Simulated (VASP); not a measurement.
# TlNi2S2: input slips in a relaxation and what they do, part 2 of 2

Aim: see how common mistakes in a VASP relaxation show up, on TlNi2S2. The starting structure is a measured crystal structure from the Crystallography Open Database. The first relaxation on each setting starts from this cell expanded by 3 % in volume.

VASP 6.6.1.

Results so far: reference 17.30 Å³ an atom; a smearing far too wide 18.74 Å³ an atom.

### Step 4. Relaxation with a loose energy criterion for the relaxation

Level of this step: PBEsol, spin-polarised from an antiferromagnetic start; plane waves and PAW (Tl_d, Ni, S) (VASP).

A slip made on purpose: a loose energy criterion for the relaxation. Against step 2 the input has EDIFFG = 0.1 (also changed: NELM).

Input file INCAR:

```
SYSTEM = TlNi2S2
PREC = Accurate
ENCUT = 450
EDIFF = 1E-06
NELM = 60
ISMEAR = 1
SIGMA = 0.15
LREAL = .FALSE.
ALGO = Normal
GGA = PS
NBANDS = 31
ISPIN = 2
MAGMOM = 0 1 -1 0 0
LASPH = .TRUE.
LMAXMIX = 4
LORBIT = 11
LWAVE = .FALSE.
LCHARG = .FALSE.
KPAR = 8
IBRION = 2
NSW = 50
ISIF = 3
EDIFFG = 0.1
```

Input file POSCAR:

```
TlNi2S2
1.0
    0.0000000000     -3.8295469963      0.0000000000
   -3.8295469963      0.0000000000      0.0000000000
    1.9147734982     -1.9147734982     -6.4482219334
Tl Ni S
1 2 2
Direct
    0.0000000000      0.0000000000      0.0000000000
    0.2500000000      0.2500000000      0.5000000000
    0.7500000000      0.7500000000      0.5000000000
    0.6400000000      0.3600000000      0.7200000000
    0.3600000000      0.6400000000      0.2800000000
```

Input file KPOINTS:

```
Automatic mesh
0
Gamma
8 8 8
0 0 0
```

The projector-augmented-wave data sets are Tl_d, Ni and S (PBE family, release 64).

Started as:

```sh
> mpirun -np 8 vasp_std
```

What it wrote:

```text
[... set-up lines as in an earlier step ...]
 entering main loop
       N       E                     dE             d eps       ncg     rms          rms(c)
DAV:   1     0.304774986455E+03    0.30477E+03   -0.18528E+04  7324   0.136E+03
DAV:   2    -0.946017936083E+00   -0.30572E+03   -0.29035E+03  7533   0.327E+02
DAV:   3    -0.261766240951E+02   -0.25231E+02   -0.24406E+02  8752   0.102E+02
DAV:   4    -0.270928711351E+02   -0.91625E+00   -0.91121E+00  8290   0.192E+01
[...]
DAV:  14    -0.248279547710E+02   -0.10659E-04   -0.82601E-05 10542   0.855E-02    0.338E-02
DAV:  15    -0.248279551557E+02   -0.38470E-06   -0.40599E-05 10736   0.588E-02    0.139E-02
DAV:  16    -0.248279552314E+02   -0.75712E-07   -0.26075E-06  6301   0.140E-02
   1 F= -.24827955E+02 E0= -.24829199E+02  d E =-.248280E+02  mag=    -0.0000
[...]
N       E                     dE             d eps       ncg     rms          rms(c)
DAV:   1    -0.522181013458E+02   -0.27390E+02   -0.31544E+02  8196   0.175E+02    0.531E+01
[...]
DAV:  16    -0.253476385588E+02    0.39836E-06   -0.40268E-06  7737   0.930E-03
   2 F= -.25347639E+02 E0= -.25345845E+02  d E =-.519683E+00  mag=     0.0000
 trial-energy change:   -0.519683  1 .order   -0.367457   -1.613585    0.878671
 step:   0.7211(harm=  0.6474)  dis= 0.07333  next Energy=   -25.466852 (dE=-0.639E+00)
[...]
N       E                     dE             d eps       ncg     rms          rms(c)
DAV:   1    -0.272359098877E+02   -0.18883E+01   -0.25089E+01  8242   0.567E+01    0.108E+01
DAV:   2    -0.281750969976E+02   -0.93919E+00   -0.22388E+01  8660   0.758E+01    0.143E+01
DAV:   3    -0.256176185205E+02    0.25575E+01   -0.10875E+01  8638   0.432E+01    0.382E+00
DAV:   4    -0.254894983004E+02    0.12812E+00   -0.65243E-01  9894   0.824E+00    0.169E+00
[...]
DAV:   8    -0.254694100939E+02   -0.10207E-04   -0.23348E-04  9069   0.927E-02    0.676E-02
DAV:   9    -0.254693995240E+02    0.10570E-04   -0.68343E-05  7874   0.567E-02    0.153E-02
DAV:  10    -0.254693992849E+02    0.23911E-06   -0.56557E-06  8793   0.163E-02
   3 F= -.25469399E+02 E0= -.25467809E+02  d E =-.641444E+00  mag=    -0.0000
[...]
reached required accuracy - stopping structural energy minimisation
```

Wall time 62 s (8 MPI ranks of Intel Xeon 6975P-C (Granite Rapids), shared host); peak memory 3.2 GiB.

From OUTCAR (step 4):

```text
  Total        0.6503128      0.6503128      0.2836039      0.0000000      0.0000000     -0.0000000
  in kB       12.6298980     12.6298980      5.5079473      0.0000000      0.0000000     -0.0000000
  external PRESSURE =      10.2559144 kB  Pullay stress =       0.0000000 kB

 POSITION                                       TOTAL-FORCE (eV/Angst)
 -----------------------------------------------------------------------------------
      1.83157     -1.83157     -6.14792        -0.000000     -0.000000      0.000000
      0.00000     -1.83157     -3.07396         0.000000      0.000000     -0.000000
     -1.83157     -3.66313     -3.07396        -0.000000     -0.000000      0.000000
      0.00000     -3.66313     -4.35846        -0.000000      0.000000      0.605616
     -1.83157     -1.83157     -1.78946         0.000000     -0.000000     -0.605616
 -----------------------------------------------------------------------------------
    total drift:                               -0.000000     -0.000000     -0.000000

  FREE ENERGIE OF THE ION-ELECTRON SYSTEM (eV)
  ---------------------------------------------------
  free  energy   TOTEN  =       -25.4693992849 eV

  energy  without entropy=      -25.4646272821  energy(sigma->0) =      -25.46780862

 magnetization (x)
# of ion       s       p       d       tot
------------------------------------------
    1        0.000   0.000   0.000   0.000
    2       -0.000   0.000  -0.000  -0.000
    3        0.000  -0.000   0.000   0.000
    4        0.000   0.000   0.000   0.000
    5        0.000   0.000   0.000   0.000
--------------------------------------------------
tot          0.000   0.000   0.000   0.000

[... 2 parts as in an earlier step ...]

[... 2 further parts left out ...]
[key lines of the parts left out:]
E-fermi :   7.6919
```

With a loose energy criterion for the relaxation the cell ends at 16.499 Å³ an atom, -4.65 % from the reference.

### Step 5. Relaxation with a cutoff far too low

A slip made on purpose: a cutoff far too low. Against step 2 the input has PREC = Normal and ENCUT = 150 (also changed: NELM).

INCAR, as its differences from that of step 4:

```diff
@@ -1,4 +1,4 @@
 SYSTEM = TlNi2S2
-PREC = Accurate
-ENCUT = 450
+PREC = Normal
+ENCUT = 150
 EDIFF = 1E-06
@@ -22,2 +22,2 @@
 ISIF = 3
-EDIFFG = 0.1
+EDIFFG = -0.006
```

POSCAR is that of step 4.

KPOINTS is that of step 4.

Started as:

```sh
> mpirun -np 8 vasp_std
```

What it wrote:

```text
[... set-up lines as in an earlier step ...]
 entering main loop
       N       E                     dE             d eps       ncg     rms          rms(c)
DAV:   1     0.105606017538E+03    0.10561E+03   -0.10365E+04  7583   0.504E+02
DAV:   2    -0.179445082209E+02   -0.12355E+03   -0.11738E+03  8508   0.156E+02
DAV:   3    -0.227923492354E+02   -0.48478E+01   -0.48078E+01  8424   0.310E+01
DAV:   4    -0.228269556811E+02   -0.34606E-01   -0.34590E-01  7976   0.277E+00
[...]
DAV:  18    -0.125974845103E+02    0.14794E-05   -0.21788E-05  7210   0.428E-02    0.212E-02
DAV:  19    -0.125974828342E+02    0.16760E-05   -0.53189E-06  6533   0.188E-02    0.547E-03
DAV:  20    -0.125974827690E+02    0.65256E-07   -0.16393E-07  3756   0.215E-03
   1 F= -.12597483E+02 E0= -.12597014E+02  d E =-.125975E+02  mag=     0.0000
[...]
-----------------------------------------------------------------------------
|                                                                             |
|     EEEEEEE  RRRRRR   RRRRRR   OOOOOOO  RRRRRR      ###     ###     ###     |
[...]
|     E        R    R   R    R   O     O  R    R      ###     ###     ###     |
|     EEEEEEE  R     R  R     R  OOOOOOO  R     R     ###     ###     ###     |
|                                                                             |
|     Orbital orthonormalization failed in the inversion of matrix            |
|     LAPACK: Routine ZPOTRF failed! kpoint: 1 spin: 1                        |
|                                                                             |
|     Possible solutions for this issue are:                                  |
|     - Please check whether the atoms are too close to each other.           |
|     - Decreasing POTIM might help during relaxations or MDs.                |
|     - Deleting CHGCAR or WAVECAR if incompatible with the structure.        |
|     - Try calculating without symmetrizing (ISYM = 0 or ISYM = -1).         |
|     - As last resort: using a different PAW for some of the atoms.          |
|                                                                             |
|       ---->  I REFUSE TO CONTINUE WITH THIS SICK JOB ... BYE!!! <----       |
|                                                                             |
 -----------------------------------------------------------------------------

1
1
1
1
1
1
1
1
```

It took 12 s on 8 MPI ranks.

VASP stopped with this message: “Orbital orthonormalization failed in the inversion of matrix LAPACK: Routine ZPOTRF failed! kpoint: 1 spin: 1”.

### Step 6. Relaxation with low precision and a small cutoff

A slip made on purpose: low precision and a small cutoff. Against step 2 the input has PREC = Low and ENCUT = 220 (also changed: NELM).

INCAR, as its differences from that of step 5:

```diff
@@ -1,4 +1,4 @@
 SYSTEM = TlNi2S2
-PREC = Normal
-ENCUT = 150
+PREC = Low
+ENCUT = 220
 EDIFF = 1E-06
```

POSCAR is that of step 5.

KPOINTS is that of step 5.

Started as:

```sh
> mpirun -np 8 vasp_std
```

What it wrote:

```text
[... set-up lines as in an earlier step ...]
 entering main loop
       N       E                     dE             d eps       ncg     rms          rms(c)
DAV:   1     0.177810886593E+03    0.17781E+03   -0.12439E+04  7324   0.733E+02
DAV:   2    -0.151528964381E+02   -0.19296E+03   -0.18318E+03  8100   0.219E+02
DAV:   3    -0.267792397435E+02   -0.11626E+02   -0.11458E+02  8702   0.577E+01
DAV:   4    -0.269745158745E+02   -0.19528E+00   -0.19495E+00  8017   0.825E+00
[...]
DAV:  13    -0.244371639178E+02   -0.65689E-04   -0.19220E-04  8233   0.873E-02    0.307E-02
DAV:  14    -0.244371674813E+02   -0.35635E-05   -0.98587E-06  8350   0.222E-02    0.235E-02
DAV:  15    -0.244371681858E+02   -0.70446E-06   -0.91740E-06  7369   0.221E-02
   1 F= -.24437168E+02 E0= -.24438239E+02  d E =-.244372E+02  mag=     0.0000
[... from here on, the cycles between the ionic steps are left out ...]
   2 F= -.21139492E+02 E0= -.21139254E+02  d E =0.329768E+01  mag=    -0.0000
   3 F= -.25895068E+02 E0= -.25893765E+02  d E =-.145790E+01  mag=    -0.0000
   4 F= -.25901219E+02 E0= -.25899824E+02  d E =-.146405E+01  mag=    -0.0000
   5 F= -.25901706E+02 E0= -.25900260E+02  d E =-.146454E+01  mag=    -0.0000
   6 F= -.25928724E+02 E0= -.25926792E+02  d E =-.270179E-01  mag=    -0.0000
   7 F= -.25943330E+02 E0= -.25941982E+02  d E =-.416237E-01  mag=    -0.0000
   8 F= -.25944343E+02 E0= -.25942730E+02  d E =-.426372E-01  mag=    -0.0000
   9 F= -.25936821E+02 E0= -.25935592E+02  d E =0.752247E-02  mag=    -0.0000
  10 F= -.25947951E+02 E0= -.25946477E+02  d E =-.360832E-02  mag=     0.0000
  11 F= -.25947948E+02 E0= -.25946476E+02  d E =-.360532E-02  mag=     0.0000
  12 F= -.25948014E+02 E0= -.25946533E+02  d E =-.659549E-04  mag=     0.0000
  13 F= -.25948013E+02 E0= -.25946531E+02  d E =-.649165E-04  mag=    -0.0000
  14 F= -.25948060E+02 E0= -.25946574E+02  d E =-.469316E-04  mag=     0.0000
  15 F= -.25948082E+02 E0= -.25946590E+02  d E =-.687944E-04  mag=    -0.0000
[...]
reached required accuracy - stopping structural energy minimisation
```

Wall time 64 s (8 MPI ranks); peak memory 1.4 GiB; 8.4 min of CPU time.

Parts of OUTCAR (step 6):

```text
  Total        0.0285246      0.0285246      0.0044131      0.0000000      0.0000000     -0.0000000
  in kB        0.5694177      0.5694177      0.0880965      0.0000000      0.0000000     -0.0000000
  external PRESSURE =       0.4089773 kB  Pullay stress =       0.0000000 kB

 POSITION                                       TOTAL-FORCE (eV/Angst)
 -----------------------------------------------------------------------------------
     -3.64301     -0.00000     -0.00000        -0.000000     -0.000000      0.000000
      0.00000     -1.82150     -3.02377        -0.000000     -0.000000      0.000000
     -1.82150     -3.64301     -3.02377        -0.000000     -0.000000     -0.000000
      0.00000     -3.64301     -4.25618         0.000000     -0.000000     -0.001188
     -1.82150     -1.82150     -1.79137        -0.000000      0.000000      0.001188
 -----------------------------------------------------------------------------------
    total drift:                               -0.000000     -0.000000      0.000000

  FREE ENERGIE OF THE ION-ELECTRON SYSTEM (eV)
  ---------------------------------------------------
  free  energy   TOTEN  =       -25.9480821276 eV

  energy  without entropy=      -25.9436056828  energy(sigma->0) =      -25.94658998

[... 3 parts as in an earlier step ...]

[... 2 further parts left out ...]
[key lines of the parts left out:]
E-fermi :   8.0741
```

With low precision and a small cutoff the cell ends at 16.052 Å³ an atom, -7.23 % from the reference.

### Step 7. Relaxation with spin polarisation switched off

A slip made on purpose: spin polarisation switched off. Against step 2 the input has no ISPIN and no MAGMOM (also changed: NBANDS and LMAXMIX). This run starts from the cell of an earlier relaxation, which isn't shown; the restart sets up the plane waves anew.

Input file INCAR:

```
SYSTEM = TlNi2S2
PREC = Accurate
ENCUT = 450
EDIFF = 1E-06
NELM = 100
ISMEAR = 1
SIGMA = 0.15
LREAL = .FALSE.
ALGO = Normal
GGA = PS
NBANDS = 28
LASPH = .TRUE.
LORBIT = 11
LWAVE = .FALSE.
LCHARG = .FALSE.
KPAR = 8
IBRION = 2
NSW = 50
ISIF = 3
EDIFFG = -0.006
```

Input file POSCAR:

```
TlNi2S2
1.0
    0.0000000000     -3.7235207186      0.0000000000
   -3.7235207186      0.0000000000      0.0000000000
    1.8617603594     -1.8617603594     -6.2383351151
Tl Ni S
1 2 2
Direct
    0.0000000000      0.0000000000      0.0000000000
    0.2500000000      0.2500000000      0.5000000000
    0.7500000000      0.7500000000      0.5000000000
    0.6534103677      0.3465896323      0.6931792647
    0.3465896323      0.6534103677      0.3068207353
```

KPOINTS is that of step 6.

Started as:

```sh
> mpirun -np 8 vasp_std
```

What it wrote:

```text
[... set-up lines as in an earlier step ...]
 entering main loop
       N       E                     dE             d eps       ncg     rms          rms(c)
DAV:   1     0.326386622439E+03    0.32639E+03   -0.19162E+04  3304   0.153E+03
DAV:   2     0.264715407813E+01   -0.32374E+03   -0.31197E+03  3344   0.365E+02
DAV:   3    -0.266241564462E+02   -0.29271E+02   -0.28386E+02  3824   0.120E+02
DAV:   4    -0.278690668694E+02   -0.12449E+01   -0.12359E+01  3792   0.235E+01
[...]
DAV:  14    -0.255389983379E+02    0.50152E-05   -0.83854E-05  4528   0.138E-01    0.170E-02
DAV:  15    -0.255389947287E+02    0.36092E-05   -0.15561E-05  4200   0.526E-02    0.814E-03
DAV:  16    -0.255389942719E+02    0.45685E-06   -0.11179E-06  2248   0.606E-03
   1 F= -.25538994E+02 E0= -.25538443E+02  d E =-.255390E+02
[...]
N       E                     dE             d eps       ncg     rms          rms(c)
DAV:   1    -0.255394507265E+02   -0.45600E-03   -0.63676E-03  3672   0.945E-01    0.178E-01
[...]
DAV:   5    -0.255389848349E+02    0.57843E-05   -0.24115E-05  4652   0.773E-02    0.936E-03
DAV:   6    -0.255389837139E+02    0.11210E-05   -0.62118E-06  3440   0.170E-02    0.375E-03
DAV:   7    -0.255389835682E+02    0.14568E-06   -0.27698E-07  1980   0.388E-03
   2 F= -.25538984E+02 E0= -.25538438E+02  d E =0.107037E-04
 trial-energy change:    0.000011  1 .order    0.000006   -0.000027    0.000039
 step:   0.3157(harm=  0.4068)  dis= 0.00005  next Energy=   -25.538998 (dE=-0.406E-05)
[...]
N       E                     dE             d eps       ncg     rms          rms(c)
DAV:   1    -0.255392083976E+02   -0.22468E-03   -0.29731E-03  3624   0.642E-01    0.121E-01
DAV:   2    -0.255393161689E+02   -0.10777E-03   -0.29089E-03  3736   0.872E-01    0.142E-01
DAV:   3    -0.255390001820E+02    0.31599E-03   -0.11170E-03  3816   0.583E-01    0.255E-02
DAV:   4    -0.255389960065E+02    0.41755E-05   -0.94671E-05  3504   0.517E-02    0.197E-02
DAV:   5    -0.255389940555E+02    0.19510E-05   -0.11260E-05  4344   0.531E-02    0.650E-03
DAV:   6    -0.255389944285E+02   -0.37306E-06   -0.29135E-06  2904   0.115E-02
   3 F= -.25538994E+02 E0= -.25538445E+02  d E =-.156640E-06
[...]
reached required accuracy - stopping structural energy minimisation
```

Run time: 21 s. Hardware: 8 MPI ranks; peak memory 2.3 GiB; 2.6 min of CPU time.

Parts of OUTCAR (step 7):

```text
  Total       -0.0068758     -0.0068758      0.0053429      0.0000000      0.0000000     -0.0000000
  in kB       -0.1273326     -0.1273326      0.0989448      0.0000000      0.0000000     -0.0000000
  external PRESSURE =      -0.0519068 kB  Pullay stress =       0.0000000 kB

 POSITION                                       TOTAL-FORCE (eV/Angst)
 -----------------------------------------------------------------------------------
      1.86191     -1.86191     -6.23902        -0.000000     -0.000000      0.000000
      0.00000     -1.86191     -3.11951        -0.000000     -0.000000      0.000000
     -1.86191     -3.72381     -3.11951         0.000000      0.000000     -0.000000
      0.00000     -3.72381     -4.32471        -0.000000      0.000000      0.005376
     -1.86191     -1.86191     -1.91431         0.000000     -0.000000     -0.005376
 -----------------------------------------------------------------------------------
    total drift:                               -0.000000     -0.000000     -0.000000

  FREE ENERGIE OF THE ION-ELECTRON SYSTEM (eV)
  ---------------------------------------------------
  free  energy   TOTEN  =       -25.5389944285 eV

  energy  without entropy=      -25.5373447197  energy(sigma->0) =      -25.53844453

[... 1 part as in an earlier step ...]

[... 3 further parts left out ...]
[key lines of the parts left out:]
E-fermi :   7.2056
```

With spin polarisation switched off the cell ends at 17.303 Å³ an atom, +0.00 % from the reference.

### Step 8. All runs side by side

```csv
run,ended,volume (Å³/atom),change (%),pressure left (GPa),core minutes
reference,converged,17.303,-,-0.01,44.8
a smearing far too wide,converged,18.744,8.33,0.02,48.3
a loose energy criterion for the relaxation,converged,16.499,-4.65,1.03,8.27
a cutoff far too low,stopped by VASP,-,-,-,1.57
low precision and a small cutoff,converged,16.052,-7.23,0.04,8.53
spin polarisation switched off,converged,17.303,0.0,-0.01,16.0
```

Core minutes are wall time times ranks, summed over the relaxations behind a row (those for a bulk modulus apart), on shared hosts.

### Step 9. Summary of results

```json
{"volume of the reference": "17.30 Å³/atom", "volume against the reference, a smearing far too wide": "+8.33 %", "volume against the reference, a loose energy criterion for the relaxation": "-4.65 %", "volume against the reference, low precision and a small cutoff": "-7.23 %", "volume against the reference, spin polarisation switched off": "+0.00 %", "run with a cutoff far too low": "stopped by VASP"}
```

VASP stopped by itself in the run with a cutoff far too low. Finished, but with signs in the output that stand out against the reference: a smearing far too wide, with the volume changed by +8.3 %, a by -0.7 % and c by +9.8 % (signs: -4.8 GPa at the first ionic step (of the first relaxations, not shown; reference: -10.8 GPa) and a large entropy term in the energy); a loose energy criterion for the relaxation, with the volume changed by -4.6 % (signs: a stress of up to 1.3 GPa and forces of up to 0.61 eV/Å); low precision and a small cutoff, with the volume changed by -7.2 % (signs: -26.3 GPa at the first ionic step (of the first relaxations, not shown; reference: -10.8 GPa) and an energy that rises by up to 0.7 eV an atom on the way). Little came of spin polarisation switched off in this material. The reference holds hardly any moment itself, so leaving spin out changes little against it; other magnetic starts weren't tried. The reference was restarted once and some of the runs with a slip weren't, so their cells may not have settled fully. Further runs on this material are not shown.

[Lines on the potential files, build, host, timing and source positions are cut from VASP's logs without a mark.]

[Logs are printed without paths, hosts, clocks, repeated set-up lines and the standing remarks that a program may print on its own settings, such as how far it seeks lower states.]

[Hosts, paths, dates, database ids (printed as entryN), source tags and the programs' standing remarks are cut or masked in the printed files.]
